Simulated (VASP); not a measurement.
# LiHPd (P4/mmm) in VASP: a series of runs, part 2 of 2

VASP 6.6.1. The steps go on from the part before.

## 3. Single point, r2SCAN

Input file POSCAR:

```
LiHPd
1.0
    2.7794667000      0.0000000000      0.0000000000
    0.0000000000      2.7794667000      0.0000000000
    0.0000000000      0.0000000000      3.9043154300
Li H Pd
1 1 1
Direct
    0.5000000000      0.5000000000      0.5000000000
    0.5000000000      0.5000000000      0.0000000000
    0.0000000000      0.0000000000      0.0000000000
```

Input file INCAR.step1:

```
SYSTEM = LiHPd
ALGO = Normal
EDIFF = 1E-4
ENCUT = 520
GGA = PE
ISMEAR = 0
LASPH = .True.
LCHARG = .False.
LREAL = .False.
LWAVE = .True.
NBANDS = 14
NELM = 60
PREC = Accurate
SIGMA = 0.1
```

Input file INCAR.step2:

```
SYSTEM = LiHPd
ALGO = Normal
EDIFF = 1E-6
ENCUT = 520
ISIF = 2
ISMEAR = 0
ISTART = 1
LASPH = .True.
LCHARG = .False.
LMIXTAU = .True.
LREAL = .False.
LWAVE = .False.
METAGGA = R2SCAN
NBANDS = 14
NELM = 60
PREC = Accurate
SIGMA = 0.1
```

Input file KPOINTS:

```
k-points
0
Gamma
  4 4 2
  0 0 0
```

Potentials or basis: VASP PAW PBE potentials, release 64 (Li_sv, H, Pd).

Started as:

```sh
$ cat potpaw_PBE.64/Li_sv/POTCAR potpaw_PBE.64/H/POTCAR potpaw_PBE.64/Pd/POTCAR > POTCAR
$ cp INCAR.step1 INCAR
$ mpirun -np 1 vasp_std > vasp.out
$ cp INCAR.step2 INCAR
$ mpirun -np 1 vasp_std > vasp.out
```

OUTCAR:

```text
SYSTEM = LiHPd
   EDIFF = 1E-6
   ENCUT = 520
   ISIF = 2
   ISMEAR = 0
   ISTART = 1
   LASPH = .True.
   LREAL = .False.
   METAGGA = R2SCAN
   NELM = 60
   PREC = Accurate

 ion  position               nearest neighbor table
   1  0.500  0.500  0.500-   3 2.77   3 2.77   3 2.77   3 2.77   3 2.77   3 2.77   3 2.77   3 2.77

   2  0.500  0.500  0.000-   3 1.97   3 1.97   3 1.97   3 1.97
   3  0.000  0.000  0.000-   2 1.97   2 1.97   2 1.97   2 1.97   1 2.77   1 2.77   1 2.77   1 2.77
                             1 2.77   1 2.77   1 2.77   1 2.77

  LATTYP: Found a simple tetragonal cell.
 ALAT       =     2.7794667000
 C/A-ratio  =     1.4046994807

  Lattice vectors:

 A1 = (   2.7794667000,   0.0000000000,   0.0000000000)
 A2 = (   0.0000000000,   2.7794667000,   0.0000000000)
 A3 = (   0.0000000000,   0.0000000000,   3.9043154300)

Analysis of symmetry for initial positions (statically):
=====================================================================
 Subroutine PRICEL returns:
 Original cell was already a primitive cell.

 Routine SETGRP: Setting up the symmetry group for a
 simple tetragonal supercell.

 Subroutine GETGRP returns: Found 16 space group operations
 (whereof 16 operations were pure point group operations)
 out of a pool of 16 trial point group operations.

The static configuration has the point symmetry D_4h.

Analysis of symmetry for dynamics (positions and initial velocities):
=====================================================================
 Subroutine PRICEL returns:
 Original cell was already a primitive cell.

 Routine SETGRP: Setting up the symmetry group for a
 simple tetragonal supercell.

 Subroutine GETGRP returns: Found 16 space group operations
 (whereof 16 operations were pure point group operations)
 out of a pool of 16 trial point group operations.

[... 117 lines left out ...]
   IVDW    =     0    specifies the selected vdW correction
   LEPSILON=     F    determine dielectric tensor
   LRPA    =     F    only Hartree local field effects (RPA)
 non-spin polarized calculation
 Gauss-broadening in eV      SIGMA  =   0.10
  energy-cutoff  :      520.00
  volume of cell :       30.16
 maximum number of plane-waves:       830
 NGX is ok and might be reduce to    24
   NGX = 11   NGY = 11   NGZ = 15

 number of electron      14.0000009 magnetization

 Free energy of the ion-electron system (eV)
  ---------------------------------------------------
  ext. energy  EPLUGINS =         0.00000000
  ---------------------------------------------------
  free energy    TOTEN  =       -29.87345992 eV

  energy without entropy =      -29.86784169  energy(sigma->0) =      -29.87065080

 E-fermi :   6.0552     XC(G=0): -11.6326

 val. band max:        5.7094999457   @ k =   0.5000   0.2500   0.0000
 cond. band min:       6.1029299679   @ k =   0.5000   0.2500   0.5000
 fundamental gap:      0.3934300222
 Fermi energy:         6.0552344152

 k-point     1 :       0.0000    0.0000    0.0000
  band No.  band energies     occupation
      1     -41.2775      2.00000
      2      -3.4512      2.00000
      3       1.2704      2.00000
      4       1.8523      2.00000
      5       4.2073      2.00000
      6       4.2073      2.00000
      7       4.6108      2.00000
      8       7.9044      0.00000
      9      12.1105      0.00000
     10      17.3016      0.00000
     11      17.3016      0.00000
     12      21.8784      0.00000
     13      22.2156      0.00000
     14      26.2015      0.00000
[... 173 lines left out ...]
      1     -41.2416      2.00000
      2      -2.3075      2.00000
      3       2.1607      2.00000
      4       2.1607      2.00000
      5       4.3843      2.00000
      6       5.7085      2.00000
      7      10.8040      0.00000
      8      10.8713      0.00000
      9      10.8713      0.00000
     10      12.4884      0.00000
     11      13.3114      0.00000
     12      13.3114      0.00000
     13      16.0844      0.00000
     14      16.9324      0.00000

------------------------ aborting loop because EDIFF is reached ----------------------------------------

  FORCE on cell =-STRESS in cart. coord.  units (eV):
  Direction    XX          YY          ZZ          XY          YZ          ZX
  --------------------------------------------------------------------------------------
  -------------------------------------------------------------------------------------
  Total       -0.1007995     -0.1007995      0.9772437      0.0000000      0.0000000     -0.0000000
  in kB       -5.3542798     -5.3542798     51.9093536      0.0000000      0.0000000     -0.0000000
  external PRESSURE =      13.7335980 kB  Pullay stress =       0.0000000 kB

 VOLUME and BASIS-vectors are now :
 -----------------------------------------------------------------------------
  energy-cutoff  :      520.00
  volume of cell :       30.16
      direct lattice vectors                 reciprocal lattice vectors
     2.779466700  0.000000000  0.000000000     0.359781249  0.000000000  0.000000000
     0.000000000  2.779466700  0.000000000     0.000000000  0.359781249  0.000000000
     0.000000000  0.000000000  3.904315430     0.000000000  0.000000000  0.256126847

 POSITION                                       TOTAL-FORCE (eV/Angst)
 -----------------------------------------------------------------------------------
      1.38973      1.38973      1.95216         0.000000      0.000000      0.000000
      1.38973      1.38973      0.00000         0.000000      0.000000      0.000000
      0.00000      0.00000      0.00000         0.000000      0.000000      0.000000
 -----------------------------------------------------------------------------------
    total drift:                                0.000000      0.000000      0.000000

  FREE ENERGIE OF THE ION-ELECTRON SYSTEM (eV)
  ---------------------------------------------------
  free  energy   TOTEN  =       -29.8734599174 eV

  energy  without entropy=      -29.8678416861  energy(sigma->0) =      -29.87065080
```

It took 31 s on 1 thread of AMD EPYC 7R43 (Zen 3), shared host; peak memory 0.12 GiB.

Results:

- Free energy: -29.8735 eV
- Band gap on the k mesh: none (metal or under the smearing width)

Caveat: the k mesh is coarse (spacing up to 0.80 Å⁻¹), so the values aren't converged; the cutoff is under 1.25 times the usual one of these potentials, so pressure, stress and relaxed cells hold a basis-set (Pulay) error; the PAW data sets were made with another functional, which shifts forces and pressure a little.
